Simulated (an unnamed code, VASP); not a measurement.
## Cross-check of Nb2CuS4 between VASP and the unnamed code

One calculation is typed for both programs; each brings its own data sets. How far apart do they land? Of the first pair: The structure shown is the end of the VASP relaxation below. Valence electrons are named where the data sets of a main pair hold unlike numbers.

Main program and level: unnamed code; plane waves, with VASP 6.6.1 beside it; PBEsol.

## 1. Starting point

The cell holds 7 atoms: 4 S, 2 Nb and 1 Cu. Cell: a = 3.393 Å, b = 3.393 Å, c = 24.641 Å, α = 90.0°, β = 90.0°, γ = 120.0°. It derives from Nb2CuS4. As first built, before any earlier steps moved the atoms or strained the cell (in the runner's words): kind sheets cut from a layered crystal; sheets 1. Vacuum lies along c.

## 2. VASP: relaxation, PBEsol

This run makes the geometry at which the two programs are then compared.

Lines of VASP's logs that name or quote its potential files are left out.

File INCAR:

```
SYSTEM = Nb2CuS4
PREC = Normal
ENCUT = 300
EDIFF = 1E-05
NELM = 120
ISMEAR = 0
SIGMA = 0.05
LREAL = .FALSE.
ALGO = Fast
GGA = PS
NBANDS = 42
ISPIN = 2
MAGMOM = 0.6 0.6 0.6 0.6 0.6 0.6 0.6
LMAXMIX = 4
LORBIT = 11
LWAVE = .FALSE.
LCHARG = .FALSE.
KPAR = 4
IBRION = 2
NSW = 40
ISIF = 2
EDIFFG = -0.03
POTIM = 0.4
MAXMIX = 40
IDIPOL = 3
LDIPOL = .TRUE.
DIPOL = 0.5 0.5 0.502
```

File POSCAR:

```
Nb2CuS4
1.0
    3.3928770500      0.0000000000      0.0000000000
   -1.6964385250      2.9383177170      0.0000000000
    0.0000000000      0.0000000000     24.6409346358
S Nb Cu
4 2 1
Direct
    0.0000000000      0.0000000000      0.6956284280
    0.0000000000      0.0000000000      0.5683436430
    0.3333333330      0.6666666670      0.4291603510
    0.3333333330      0.6666666670      0.3043715720
    0.3333333330      0.6666666670      0.6340178640
    0.0000000000      0.0000000000      0.3656436400
    0.3333333330      0.6666666670      0.5180869570
```

File KPOINTS:

```
Automatic mesh
0
Gamma
9 9 1
0 0 0
```

PAW data sets: S, Nb_pv and Cu (PBE family, release 64).

Started as:

```bash
mpirun -np 4 vasp_std
```

Numbers of over 12 decimals in the logs are rounded to 6 here.

The log of the run:

```text
[banner, memory and clock lines left out]
running    4 mpi-ranks, on    1 nodes
 distrk:  each k-point on    1 cores,    4 groups
 distr:  one band on    1 cores,    1 groups

 POSCAR found type information on POSCAR S NbCu
 POSCAR found :  3 types and       7 ions
|                                                                             |
|               ----> ADVICE to this user running VASP <----                  |
|                                                                             |
|     You enforced a specific xc type in the INCAR file but a different       |
|     [... a line on the potential file left out ...]
|     I HOPE YOU KNOW WHAT YOU ARE DOING!                                     |
|                                                                             |

 LDA part: xc-table for (Slater+PW92), standard interpolation
 POSCAR, INCAR and KPOINTS ok, starting setup
 FFT: planning ... GRIDC
 FFT: planning ... GRID_SOFT
 FFT: planning ... GRID
 WAVECAR not read
 entering main loop
       N       E                     dE             d eps       ncg     rms          rms(c)
DAV:   1     0.433903801605E+03    0.43390E+03   -0.19456E+04  2264   0.818E+02
DAV:   2     0.101320821519E+01   -0.43289E+03   -0.40749E+03  2400   0.366E+02
DAV:   3    -0.524396601164E+02   -0.53453E+02   -0.51889E+02  3108   0.113E+02
DAV:   4    -0.548098943928E+02   -0.23702E+01   -0.23420E+01  3184   0.294E+01
DAV:   5    -0.548643294414E+02   -0.54435E-01   -0.54347E-01  3192   0.466E+00    0.378E+01
RMM:   6    -0.575319536640E+02   -0.26676E+01   -0.68607E+01  2553   0.590E+01    0.228E+01
RMM:   7    -0.669670047468E+02   -0.94351E+01   -0.37876E+01  2248   0.433E+01    0.250E+01
RMM:   8    -0.674026331003E+02   -0.43563E+00   -0.95770E+00  2403   0.147E+01    0.256E+01
RMM:   9    -0.526987899552E+02    0.14704E+02   -0.49433E+00  2295   0.128E+01    0.141E+01
RMM:  10    -0.509671652616E+02    0.17316E+01   -0.16748E+00  2087   0.105E+01    0.960E+00
RMM:  11    -0.492824829504E+02    0.16847E+01   -0.27945E+00  2082   0.139E+01    0.518E+00
RMM:  12    -0.492408194623E+02    0.41663E-01   -0.87772E-01  2426   0.378E+00    0.409E+00
RMM:  13    -0.491907687761E+02    0.50051E-01   -0.18947E-01  2426   0.202E+00    0.343E+00
RMM:  14    -0.493249800036E+02   -0.13421E+00   -0.90451E-02  2186   0.179E+00    0.252E+00
[...]
RMM:  34    -0.503160950739E+02    0.24506E-04   -0.94173E-06  1312   0.191E-02    0.118E-02
RMM:  35    -0.503161090639E+02   -0.13990E-04   -0.52879E-06  1259   0.167E-02    0.853E-03
RMM:  36    -0.503161864238E+02   -0.77360E-04   -0.93593E-06  1349   0.181E-02    0.915E-03
RMM:  37    -0.503162571768E+02   -0.70753E-04   -0.33286E-06  1331   0.167E-02    0.774E-03
RMM:  38    -0.503163016517E+02   -0.44475E-04   -0.24009E-06  1214   0.920E-03    0.677E-03
RMM:  39    -0.503163365513E+02   -0.34900E-04   -0.21363E-06  1297   0.116E-02    0.650E-03
RMM:  40    -0.503163661026E+02   -0.29551E-04   -0.17909E-06  1220   0.888E-03    0.449E-03
RMM:  41    -0.503164065827E+02   -0.40480E-04   -0.17361E-06  1202   0.856E-03    0.514E-03
[...]
search vector abs. value=  0.353E-02
 bond charge predicted
       N       E                     dE             d eps       ncg     rms          rms(c)
DAV:   1    -0.503211810755E+02    0.26586E-03   -0.20855E-01  2274   0.221E+00    0.251E-01
RMM:   2    -0.503220399122E+02   -0.85884E-03   -0.20248E-02  2395   0.991E-01    0.185E-01
RMM:   3    -0.503227493606E+02   -0.70945E-03   -0.59569E-03  2625   0.381E-01    0.215E-01
RMM:   4    -0.503228163765E+02   -0.67016E-04   -0.54790E-04  2328   0.128E-01    0.209E-01
RMM:   5    -0.503229266963E+02   -0.11032E-03   -0.10470E-04  1901   0.566E-02    0.202E-01
RMM:   6    -0.503230176197E+02   -0.90923E-04   -0.25400E-04  2051   0.752E-02    0.218E-01
RMM:   7    -0.503232910200E+02   -0.27340E-03   -0.36932E-05  1590   0.449E-02    0.207E-01
RMM:   8    -0.503232923239E+02   -0.13038E-05   -0.13677E-05  1387   0.248E-02
   4 F= -.50323292E+02 E0= -.50320947E+02  d E =-.184551E-02  mag=     0.1597
[... from here on, the cycles between the ionic steps are left out ...]
   5 F= -.50323044E+02 E0= -.50320617E+02  d E =-.159732E-02  mag=     0.1541
   6 F= -.50323198E+02 E0= -.50320739E+02  d E =-.175107E-02  mag=     0.1457
   7 F= -.50323760E+02 E0= -.50321195E+02  d E =-.231282E-02  mag=     0.1420
   8 F= -.50325557E+02 E0= -.50322924E+02  d E =-.179775E-02  mag=     0.1307
   9 F= -.50327524E+02 E0= -.50324891E+02  d E =-.376430E-02  mag=     0.1344
  10 F= -.50328211E+02 E0= -.50325643E+02  d E =-.687443E-03  mag=     0.1345
 trial-energy change:   -0.000687  1 .order   -0.000670   -0.001946    0.000606
 step:   1.3083(harm=  1.3083)  dis= 0.00535  next Energy=   -50.328266 (dE=-0.742E-03)
 bond charge predicted
       N       E                     dE             d eps       ncg     rms          rms(c)
DAV:   1    -0.503278659931E+02    0.33618E-03   -0.28792E-02  2410   0.125E+00    0.699E-02
RMM:   2    -0.503281598895E+02   -0.29390E-03   -0.35920E-03  2695   0.347E-01    0.241E-02
RMM:   3    -0.503282495030E+02   -0.89614E-04   -0.71738E-04  2437   0.131E-01    0.724E-03
RMM:   4    -0.503282739880E+02   -0.24485E-04   -0.79462E-05  1804   0.663E-02    0.425E-03
RMM:   5    -0.503282863245E+02   -0.12337E-04   -0.15840E-05  1405   0.345E-02    0.276E-03
RMM:   6    -0.503282901570E+02   -0.38325E-05   -0.52313E-06  1337   0.188E-02
  11 F= -.50328290E+02 E0= -.50325710E+02  d E =-.766230E-03  mag=     0.1348
 curvature:  -1.31 expect dE=-0.158E-03 dE for cont linesearch -0.230E-05
 trial: gam= 0.07107 g(F)=  0.121E-03 g(S)=  0.000E+00 ort = 0.631E-04 (trialstep = 0.163E+01)
 search vector abs. value=  0.141E-03
 reached required accuracy - stopping structural energy minimisation
```

From OUTCAR (step 2):

```text
ion  position               nearest neighbor table
   1  0.000  0.000  0.696-   5 2.48   5 2.48   5 2.48
   2  0.000  0.000  0.568-   7 2.32   7 2.32   7 2.32   5 2.54   5 2.54   5 2.54
   3  0.333  0.667  0.429-   7 2.19   6 2.51   6 2.51   6 2.51
   4  0.333  0.667  0.304-   6 2.47   6 2.47   6 2.47
   5  0.333  0.667  0.634-   1 2.48   1 2.48   1 2.48   2 2.54   2 2.54   2 2.54   7 2.86
   6  0.000  0.000  0.366-   4 2.47   4 2.47   4 2.47   3 2.51   3 2.51   3 2.51
   7  0.333  0.667  0.518-   3 2.19   2 2.32   2 2.32   2 2.32   5 2.86

  LATTYP: Found a hexagonal cell.
 ALAT       =     3.3928770500
 C/A-ratio  =     7.2625486490

 Subroutine GETGRP returns: Found  6 space group operations
 (whereof  6 operations were pure point group operations)

The static configuration has the point symmetry C_3v.

 Found     12 irreducible k-points:

   k-points           NKPTS =     12   k-points in BZ     NKDIM =     12   number of bands    NBANDS=     42

   dimension x,y,z NGX =    14 NGY =   14 NGZ =  108
   dimension x,y,z NGXF=    28 NGYF=   28 NGZF=  216

   ENCUT  =  300.0 eV  22.05 Ry    4.70 a.u.   4.79  4.79 34.80*2*pi/ulx,y,z

   NELECT =      57.0000    total number of electrons

 k-points in reciprocal lattice and weights: Automatic mesh
   0.00000000  0.00000000  0.00000000       0.012
   0.11111111 -0.00000000  0.00000000       0.074
   0.22222222 -0.00000000  0.00000000       0.074
   0.33333333  0.00000000  0.00000000       0.074
   0.44444444 -0.00000000  0.00000000       0.074
   0.11111111  0.11111111  0.00000000       0.074
   0.22222222  0.11111111  0.00000000       0.148
   0.33333333  0.11111111  0.00000000       0.148
   0.44444444  0.11111111  0.00000000       0.074
   0.22222222  0.22222222  0.00000000       0.074
   0.33333333  0.22222222  0.00000000       0.148
   0.33333333  0.33333333  0.00000000       0.025

 dipolmoment           0.000000      0.000000      0.008895 electrons x Angstroem

 average (electrostatic) potential at core
       1 -91.3361       2 -92.7135       3 -92.0372       4 -91.4174       5 -40.9492
       6 -40.8817       7 -71.2627

 E-fermi :  -0.2318

 spin component 1
 k-point     1 :       0.0000    0.0000    0.0000
  band No.  band energies     occupation
    ...
     23      -2.0160      1.00000
     24      -2.0159      1.00000
     25      -1.5482      1.00000
     26      -1.5482      1.00000
     27      -1.3736      1.00000
     28       0.2651      0.00000
     29       0.8430      0.00000
     30       1.8981      0.00000
     31       1.8982      0.00000
     32       2.1998      0.00000
    ...

 k-point     2 :       0.1111   -0.0000    0.0000
  band No.  band energies     occupation
    ...
     23      -2.4809      1.00000
     24      -2.2367      1.00000
     25      -1.7776      1.00000
     26      -1.6918      1.00000
     27      -1.0394      1.00000
     28       0.1704      0.00000
     29       0.4938      0.00000
     30       1.7557      0.00000
     31       1.9218      0.00000
     32       2.0617      0.00000
    ...

 k-point     3 :       0.2222   -0.0000    0.0000
  band No.  band energies     occupation
    ...
     25      -2.0340      1.00000
     26      -1.8159      1.00000
     27      -1.1238      1.00000
     28      -0.3009      0.97468
     29      -0.2575      0.76684
     30       1.5670      0.00000
     31       1.8289      0.00000
     32       2.3062      0.00000
     33       2.3075      0.00000
     34       2.5088      0.00000
    ...

 k-point     4 :       0.3333    0.0000    0.0000
  band No.  band energies     occupation
    ...
     25      -2.1586      1.00000
     26      -1.6053      1.00000
     27      -1.4679      1.00000
     28      -0.8285      1.00000
     29      -0.6847      1.00000
     30       1.8026      0.00000
     31       1.9065      0.00000
     32       2.2583      0.00000
     33       2.5332      0.00000
     34       2.7624      0.00000
    ...

 k-point     5 :       0.4444   -0.0000    0.0000
  band No.  band energies     occupation
    ...
     25      -2.0163      1.00000
     26      -1.8462      1.00000
     27      -1.4114      1.00000
     28      -0.7455      1.00000
     29      -0.6457      1.00000
     30       2.1889      0.00000
     31       2.2237      0.00000
     32       2.3458      0.00000
     33       2.6108      0.00000
     34       2.7436      0.00000
    ...

 k-point     6 :       0.1111    0.1111    0.0000
  band No.  band energies     occupation
    ...
     23      -2.5915      1.00000
     24      -2.4293      1.00000
     25      -1.9019      1.00000
     26      -1.8183      1.00000
     27      -0.9625      1.00000
     28      -0.1150      0.00048
     29      -0.0431      0.00000
     30       1.4395      0.00000
     31       1.9120      0.00000
     32       2.1698      0.00000
    ...

  Total       -2.8890857     -2.8890857     -0.7218833      0.0000000      0.0000000     -0.0000000
  in kB      -18.8428660    -18.8428660     -4.7081852      0.0000000      0.0000000     -0.0000000
  external PRESSURE =     -14.1313057 kB  Pullay stress =       0.0000000 kB

  energy-cutoff  :      300.00
  volume of cell :      245.65
      direct lattice vectors                 reciprocal lattice vectors
     3.392877050  0.000000000  0.000000000     0.294735113  0.170165397  0.000000000
    -1.696438525  2.938317717  0.000000000     0.000000000  0.340330793  0.000000000
     0.000000000  0.000000000 24.640934636     0.000000000  0.000000000  0.040582876

 POSITION                                       TOTAL-FORCE (eV/Angst)
 -----------------------------------------------------------------------------------
      3.39288      0.00000     17.09413         0.000000      0.000000     -0.016297
      0.00000      0.00000     13.98860         0.000000      0.000000     -0.025712
     -0.00000      1.95888     10.59145         0.000000      0.000000     -0.000632
     -0.00000      1.95888      7.54867        -0.000000     -0.000000      0.025752
     -0.00000      1.95888     15.58037         0.000000      0.000000      0.023817
      0.00000      0.00000      9.04747         0.000000      0.000000     -0.025258
     -0.00000      1.95888     12.76841        -0.000000      0.000000      0.018331
 -----------------------------------------------------------------------------------
    total drift:                                0.000514      0.000560      0.009726

  FREE ENERGIE OF THE ION-ELECTRON SYSTEM (eV)
  ---------------------------------------------------
  free  energy   TOTEN  =       -50.3282901570 eV

  energy  without entropy=      -50.3231291224  energy(sigma->0) =      -50.32570964

 reached required accuracy - stopping structural energy minimisation

 vacuum level on the upper side and lower side of the slab         5.702         5.553

 total charge
# of ion       s       p       d       tot
------------------------------------------
    1        1.348   2.345   0.000   3.693
    2        1.306   2.411   0.000   3.716
    3        1.315   2.408   0.000   3.723
    4        1.347   2.352   0.000   3.699
    5        0.319   6.372   3.035   9.726
    6        0.328   6.390   3.016   9.734
    7        0.408   0.412   9.245  10.065
--------------------------------------------------
tot          6.371  22.689  15.296  44.355

 magnetization (x)
# of ion       s       p       d       tot
------------------------------------------
    1       -0.000   0.000   0.000   0.000
    2       -0.000   0.000   0.000   0.000
    3       -0.000   0.001   0.000   0.001
    4        0.000   0.006   0.000   0.006
    5        0.000   0.000   0.008   0.008
    6        0.001   0.002   0.085   0.088
    7        0.000   0.000   0.002   0.002
--------------------------------------------------
tot          0.002   0.009   0.095   0.105

[... 6 further parts left out ...]
```

CONTCAR:

```
Nb2CuS4
   1.00000000000000
     3.3928770500000001    0.0000000000000000    0.0000000000000000
    -1.6964385250000000    2.9383177169999999    0.0000000000000000
     0.0000000000000000    0.0000000000000000   24.6409346358000008
  S               Nb              Cu
     4     2     1
Direct
     1.0000000000000000    0.0000000000000000    0.6937291564339365
     0.0000000000000000    0.0000000000000000    0.5676976383680410
     0.3333333329999988    0.6666666670000012    0.4298314692731162
     0.3333333329999988    0.6666666670000012    0.3063468377529012
     0.3333333329999988    0.6666666670000012    0.6322961496797772
     0.0000000000000000    0.0000000000000000    0.3671722469106762
     0.3333333329999988    0.6666666670000012    0.5181789565815539
```

The moments of VASP's start collapse, so its state is non-magnetic. LASPH is off, so gradient terms of the non-spherical density inside the spheres are left out; for open d or f shells this can shift gaps and moments. The PAW data sets were made with PBE, which is usual practice but a small mismatch for other functionals. The run keeps the 6 symmetry operations of its start, so it cannot find a distortion of lower symmetry.

[end of part 1 of 3]

[Lines on the potential files, build, host, timing and source positions are cut from VASP's logs without a mark.]

[Logs are printed without paths, hosts, clocks, repeated set-up lines and the standing remarks that a program may print on its own settings, such as how far it seeks lower states.]

[Hosts, paths, dates, database ids (printed as entryN), source tags and the programs' standing remarks are cut or masked in the printed files.]

[VASP runs that did not converge can be left out without a line of their own.]
